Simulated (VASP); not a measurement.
# PrCoGe3 (I4mm) in VASP: single point with r2SCAN+rVV10

Aim: the single point of PrCoGe3 with r2SCAN+rVV10.

Everything below comes from runs of VASP 6.6.1. Logs are shortened: lines on timing, memory, paths and dates and some standing lists are left out, and cuts for length are marked.

**1. The cell of the first run**

It takes space group I4mm (No. 107, tetragonal). The conventional cell has a = 4.274 Å, b = 4.274 Å, c = 9.801 Å, α = 90.00°, β = 90.00°, γ = 90.00°. Within 4.1 Å of Pr (site symmetry 4mm) lie 12 Ge at 3.09 to 3.31 Å and 5 Co at 3.30 to 3.42 Å. Co (site symmetry 4mm) has 5 Ge at 2.26 to 2.33 Å within 3.0 Å. Ge (site symmetry 2mm) has 2 Co at 2.33 Å and 6 Ge at 2.74 to 3.02 Å within 3.1 Å. Ge (site symmetry 4mm) has 1 Co at 2.26 Å and 4 Ge at 2.74 Å within 3.0 Å.

**2. Single point, r2SCAN+rVV10, collinear spin, ferromagnetic start**

POSCAR reads:

```
PrCoGe3
1.0
   -2.1371581636      2.1371581636      4.9003660271
    2.1371581636     -2.1371581636      4.9003660271
    2.1371581636      2.1371581636     -4.9003660271
Pr Co Ge
1 1 3
Direct
    0.4308448874      0.4308448874      0.0000000000
    0.7680150087      0.7680150087      0.0000000000
    0.1734725867      0.6734725867      0.5000000000
    0.9988359405      0.9988359405      0.0000000000
    0.6734725867      0.1734725867      0.5000000000
```

INCAR.step1 reads:

```
SYSTEM = PrCoGe3
PREC = Accurate
ENCUT = 520
ISMEAR = 0
SIGMA = 0.1
LREAL = .False.
LASPH = .True.
NELM = 150
ISPIN = 2
MAGMOM = 2 3 0 0 0
LMAXMIX = 6
NBANDS = 44
GGA = PE
ALGO = Normal
EDIFF = 1E-4
LWAVE = .True.
LCHARG = .False.
KPAR = 4
```

INCAR.step2 reads:

```
SYSTEM = PrCoGe3
PREC = Accurate
ENCUT = 520
EDIFF = 1E-7
ISMEAR = 0
SIGMA = 0.1
LREAL = .False.
LASPH = .True.
NELM = 150
ALGO = Normal
ISIF = 2
LWAVE = .False.
LCHARG = .False.
ISPIN = 2
MAGMOM = 2 3 0 0 0
LORBIT = 11
LMAXMIX = 6
METAGGA = R2SCAN
LMIXTAU = .True.
LUSE_VDW = .True.
IVDW_NL = 2
BPARAM = 11.95
CPARAM = 0.0093
NBANDS = 44
ISTART = 1
KPAR = 4
```

KPOINTS reads:

```
Automatic mesh
0
Gamma
  10 10 10
  0 0 0
```

Potentials or basis: VASP PAW PBE potentials, release 64 (Pr, Co, Ge_d).

Started as:

```bash
cat potpaw_PBE.64/Pr/POTCAR potpaw_PBE.64/Co/POTCAR potpaw_PBE.64/Ge_d/POTCAR > POTCAR
cp INCAR.step1 INCAR
mpirun -np 4 vasp_std > vasp.out
cp INCAR.step2 INCAR
mpirun -np 4 vasp_std > vasp.out
```

OUTCAR:

```text
SYSTEM = PrCoGe3
   PREC = Accurate
   ENCUT = 520
   EDIFF = 1E-7
   ISMEAR = 0
   LREAL = .False.
   LASPH = .True.
   NELM = 150
   ISIF = 2
   ISPIN = 2
   LORBIT = 11
   METAGGA = R2SCAN
   IVDW_NL = 2
   BPARAM = 11.95
   ISTART = 1

 ion  position               nearest neighbor table
   1  0.431  0.431  0.000-   4 3.09   4 3.09   4 3.09   4 3.09   5 3.20   3 3.20   3 3.20   5 3.20
                             2 3.30
   2  0.768  0.768  0.000-   4 2.26   3 2.33   5 2.33   5 2.33   3 2.33   1 3.30
   3  0.173  0.673  0.500-   2 2.33   2 2.33   4 2.74   4 2.74   1 3.20   1 3.20
   4  0.999  0.999  0.000-   2 2.26   3 2.74   5 2.74   3 2.74   5 2.74   1 3.09   1 3.09   1 3.09
                             1 3.09
   5  0.673  0.173  0.500-   2 2.33   2 2.33   4 2.74   4 2.74   1 3.20   1 3.20

  LATTYP: Found a body centered tetragonal cell.
 ALAT       =     4.2743163272
 C/A-ratio  =     2.2929355958

  Lattice vectors:

 A1 = (  -2.1371581636,   2.1371581636,   4.9003660271)
 A2 = (   2.1371581636,  -2.1371581636,   4.9003660271)
 A3 = (   2.1371581636,   2.1371581636,  -4.9003660271)

Analysis of symmetry for initial positions (statically):
=====================================================================
 Subroutine PRICEL returns:
 Original cell was already a primitive cell.

 Routine SETGRP: Setting up the symmetry group for a
 body centered tetragonal supercell.

 Subroutine GETGRP returns: Found  8 space group operations
 (whereof  8 operations were pure point group operations)
 out of a pool of 16 trial point group operations.

The static configuration has the point symmetry C_4v.

Analysis of symmetry for dynamics (positions and initial velocities):
=====================================================================
 Subroutine PRICEL returns:
 Original cell was already a primitive cell.

 Routine SETGRP: Setting up the symmetry group for a
 body centered tetragonal supercell.

 Subroutine GETGRP returns: Found  8 space group operations
 (whereof  8 operations were pure point group operations)
 out of a pool of 16 trial point group operations.

The dynamic configuration has the point symmetry C_4v.

Analysis of structural, dynamic, and magnetic symmetry:
=====================================================================
 Subroutine PRICEL returns:
 Original cell was already a primitive cell.

 Routine SETGRP: Setting up the symmetry group for a
 body centered tetragonal supercell.

 Subroutine GETGRP returns: Found  8 space group operations
 (whereof  8 operations were pure point group operations)
 out of a pool of 16 trial point group operations.

The overall configuration has the point symmetry C_4v.

 Subroutine INISYM returns: Found  8 space group operations
 (whereof  8 operations are pure point group operations),
 and found     1 'primitive' translations

----------------------------------------------------------------------------------------

                                     Primitive cell

  volume of cell :      89.5286

  direct lattice vectors                    reciprocal lattice vectors
    -2.137158164  2.137158164  4.900366027     0.000000000  0.233955544  0.102033195
     2.137158164 -2.137158164  4.900366027     0.233955544  0.000000000  0.102033195
     2.137158164  2.137158164 -4.900366027     0.233955544  0.233955544  0.000000000

  length of vectors
     5.757471427  5.757471427  5.757471427     0.255237084  0.255237084  0.330863103

  position of ions in fractional coordinates (direct lattice)
     0.430844887  0.430844887  0.000000000
     0.768015009  0.768015009  0.000000000
     0.173472587  0.673472587  0.500000000
     0.998835941  0.998835941  0.000000000
     0.673472587  0.173472587  0.500000000

  ion indices of the primitive-cell ions
   primitive index   ion index
                 1           1
[... 33 lines left out ...]
  0.000000  0.000000  0.000000      1.000000
  0.100000 -0.000000  0.000000      8.000000
  0.200000 -0.000000  0.000000      8.000000
  0.300000  0.000000  0.000000      8.000000
  0.400000  0.000000  0.000000      8.000000
  0.500000 -0.000000  0.000000      4.000000
[... 16 lines left out ...]
  0.300000  0.300000  0.000000      8.000000
  0.400000  0.300000  0.000000     16.000000
 [... further k-points ...]
   k-points           NKPTS =    102   k-points in BZ     NKDIM =    102   number of bands    NBANDS=     44
   number of dos      NEDOS =    301   number of ions     NIONS =      5
   total plane-waves  NPLWV = 110592
   dimension x,y,z NGX =    48 NGY =   48 NGZ =   48
   dimension x,y,z NGXF=    96 NGYF=   96 NGZF=   96
   ions per type =               1   1   3
   NGX,Y,Z   is equivalent  to a cutoff of  13.86, 13.86, 13.86 a.u.
   NGXF,Y,Z  is equivalent  to a cutoff of  27.72, 27.72, 27.72 a.u.
 SYSTEM =  PrCoGe3
   PREC   = accura    normal or accurate (medium, high low for compatibility)
   ISTART =      1    job   : 0-new  1-cont  2-samecut
   ICHARG =      0    charge: 1-file 2-atom 10-const
   ISPIN  =      2    spin polarized calculation?
   LNONCOLLINEAR =      F non collinear calculations
   LSORBIT =      F    spin-orbit coupling
   LASPH  =      T    aspherical Exc in radial PAW
   ENCUT  =  520.0 eV  38.22 Ry    6.18 a.u.  10.71 10.71 10.71*2*pi/ulx,y,z
   NELM   =    150;   NELMIN=  2; NELMDL=  0     # of ELM steps
   EDIFF  = 0.1E-06   stopping-criterion for ELM
   LREAL  =      F    real-space projection
   EDIFFG = 0.1E-05   stopping-criterion for IOM
   NSW    =      0    number of steps for IOM
   IBRION =     -1    ionic relax: 0-MD 1-quasi-New 2-CG
   NFREE  =      0    steps in history (QN), initial steepest desc. (CG)
   ISIF   =      2    stress and relaxation
   ISYM   =      2    0-nonsym 1-usesym 2-fastsym
   POTIM  = 0.5000    time-step for ionic-motion
   TEBEG  =    0.0;   TEEND  =   0.0 temperature during run
   PSTRESS=    0.0 pullay stress
   NELECT =      64.0000    total number of electrons
   NUPDOWN=      -1.0000    fix difference up-down
   EMIN   =  10.00;   EMAX   =-10.00  energy-range for DOS
   EFERMI =   0.00;   METHOD = LEGACY
   ISMEAR =     0;   SIGMA  =   0.10  broadening in eV -4-tet -1-fermi 0-gaus
   EFERMI_NEDOS =   21; number of points for ismear=-14 and -15
   IALGO  =     38    algorithm
   IMIX   =      4    mixing-type and parameters
     AMIX     =   0.40;   BMIX     =  1.00
     AMIX_MAG =   1.60;   BMIX_MAG =  1.00
  volume/ion in A,a.u.               =      17.91       120.83
  Fermi-wavevector in a.u.,A,eV,Ry     =   1.463797  2.766175 29.153229  2.142702
  Thomas-Fermi vector in A             =   2.579849
   LORBIT       =     11    0 simple, 1 ext, 2 COOP (PROOUT), +10 PAW based schemes
   METAGGA = R2SCAN    functional components
   LHFCALC =     F    Hartree Fock is set to
   AEXX    =    0.0000 exact exchange contribution
   IVDW_NL    =     2    kernel type
   BPARAM     =11.9500
   IVDW    =     0    specifies the selected vdW correction
   LEPSILON=     F    determine dielectric tensor
   LRPA    =     F    only Hartree local field effects (RPA)
 spin polarized calculation
 Gauss-broadening in eV      SIGMA  =   0.10
  energy-cutoff  :      520.00
  volume of cell :       89.53
 maximum number of plane-waves:      2436
 NGX is ok and might be reduce to    48
   NGX = 21   NGY = 21   NGZ = 21

 number of electron      63.9999999 magnetization       2.1444160

 Free energy of the ion-electron system (eV)
  ---------------------------------------------------
  ext. energy  EPLUGINS =         0.00000000
  ---------------------------------------------------
  free energy    TOTEN  =       -87.34003701 eV

  energy without entropy =      -87.31914811  energy(sigma->0) =      -87.32959256

 E-fermi :   8.0288     XC(G=0): -12.7197

 val. band max:        8.0193842962   @ k =  -0.2000   0.5000   0.2000
 cond. band min:       8.0373511062   @ k =  -0.3000   0.2000   0.0000
 fundamental gap:      0.0179668100
 Fermi energy:         8.0288295029

 spin component 1

 k-point     1 :       0.0000    0.0000    0.0000
  band No.  band energies     occupation
      1     -29.0220      1.00000
      2     -17.2516      1.00000
      3     -17.2384      1.00000
      4     -17.2158      1.00000
      5     -17.2158      1.00000
      6     -17.1806      1.00000
[... 1117 lines left out ...]
     43      12.3111      0.00000
     44      12.8534      0.00000

 [... further k-points ...]

 spin component 2

 k-point     1 :       0.0000    0.0000    0.0000
  band No.  band energies     occupation
      1     -27.9638      1.00000
      2     -17.2540      1.00000
      3     -17.2417      1.00000
      4     -17.2194      1.00000
      5     -17.2194      1.00000
      6     -17.1832      1.00000
[... 1117 lines left out ...]
     43      12.6798      0.00000
     44      13.2712      0.00000

 [... further k-points ...]

------------------------ aborting loop because EDIFF is reached ----------------------------------------

  FORCE on cell =-STRESS in cart. coord.  units (eV):
  Direction    XX          YY          ZZ          XY          YZ          ZX
  --------------------------------------------------------------------------------------
  -------------------------------------------------------------------------------------
  Total        0.1578536      0.1578536     -0.2365530      0.0000000      0.0000000      0.0000000
  in kB        2.8249001      2.8249001     -4.2332817      0.0000000      0.0000000      0.0000000
  external PRESSURE =       0.4721729 kB  Pullay stress =       0.0000000 kB

 VOLUME and BASIS-vectors are now :
 -----------------------------------------------------------------------------
  energy-cutoff  :      520.00
  volume of cell :       89.53
      direct lattice vectors                 reciprocal lattice vectors
    -2.137158164  2.137158164  4.900366027     0.000000000  0.233955544  0.102033195
     2.137158164 -2.137158164  4.900366027     0.233955544  0.000000000  0.102033195
     2.137158164  2.137158164 -4.900366027     0.233955544  0.233955544  0.000000000

 POSITION                                       TOTAL-FORCE (eV/Angst)
 -----------------------------------------------------------------------------------
      0.00000      0.00000      4.22260         0.000000      0.000000      0.079806
      0.00000      0.00000      7.52711        -0.000000     -0.000000     -0.086126
      2.13716      0.00000      1.70016        -0.000000      0.000000      0.047171
      0.00000      0.00000      9.78932        -0.000000     -0.000000     -0.088022
      0.00000      2.13716      1.70016         0.000000     -0.000000      0.047171
 -----------------------------------------------------------------------------------
    total drift:                                0.000011      0.000011      0.005036

  FREE ENERGIE OF THE ION-ELECTRON SYSTEM (eV)
  ---------------------------------------------------
  free  energy   TOTEN  =       -87.3400370088 eV

  energy  without entropy=      -87.3191481084  energy(sigma->0) =      -87.32959256

 total charge

# of ion       s       p       d       f       tot
--------------------------------------------------
    1        1.971   5.377   0.508   2.172  10.028
    2        0.471   0.588   7.501   0.000   8.560
    3        1.140   1.201  10.059   0.000  12.400
    4        1.145   1.255  10.046   0.000  12.446
    5        1.140   1.201  10.059   0.000  12.400
--------------------------------------------------
tot          5.867   9.622  38.173   2.172  55.834

 magnetization (x)

# of ion       s       p       d       f       tot
--------------------------------------------------
    1       -0.029  -0.084   0.037   2.048   1.972
    2       -0.004  -0.008  -0.017   0.000  -0.029
    3       -0.005  -0.009   0.001   0.000  -0.014
    4       -0.004  -0.010   0.001   0.000  -0.013
    5       -0.005  -0.009   0.001   0.000  -0.014
--------------------------------------------------
tot         -0.046  -0.120   0.022   2.048   1.903
```

Run time: 28 min. Hardware: 4 MPI ranks of Intel Xeon 6975P-C (Granite Rapids), shared host; peak memory 1.3 GiB.

What came out:

```yaml
Free_energy: -87.3400 eV
Pressure: 0.0 GPa
Largest_force: 0.088 eV/Å
Net_moment: 2.14 μB per cell
Site_moments: Pr +1.97; Co -0.03; Ge -0.01 μB
Valence_electrons_inside_the_program's_atomic_spheres: Pr 10.03; Co 8.56; Ge 12.40, 12.45
```

Forces on the atoms (eV/Å):
```
Pr   0.000  0.000  0.080
Co   0.000  0.000 -0.086
Ge   0.000  0.000  0.047
Ge   0.000  0.000 -0.088
Ge   0.000  0.000  0.047
```

Levels at points of the mesh, in eV from the Fermi level:
Spin up:
```tsv
k point	band 31	band 32	band 33	band 34	band 35	band 36
(0.00, 0.00, 0.00)	-1.02	-1.02	0.10	0.21	0.21	0.78
(0.50, 0.00, 0.00)	-0.80	-0.54	-0.43	0.20	0.23	0.81
(0.50, 0.50, 0.00)	-1.16	-0.86	-0.74	0.05	0.80	0.83
(0.50, 0.50, 0.50)	-0.79	-0.01	0.09	1.05	1.05	1.19
```
Spin down:
```
           k point  band 29  band 30  band 31  band 32  band 33  band 34
(0.00, 0.00, 0.00)    -1.06    -1.06    -0.04    -0.04     0.76     1.97
(0.50, 0.00, 0.00)    -1.72    -1.00    -0.29     0.18     1.32     1.78
(0.50, 0.50, 0.00)    -1.79    -1.20    -1.16     1.69     1.92     1.99
(0.50, 0.50, 0.50)    -1.51     0.08     1.23     1.23     1.43     1.73
```

Caveat: the magnetic or orbital state may not be the lowest; the PAW data sets were made with another functional, which shifts forces and pressure a little; spin-orbit coupling is left out, which moves the levels of the heavy elements; without U or exact exchange the f levels are misplaced, which can shift volumes. The state reached can hang on the start; a lower one may exist.
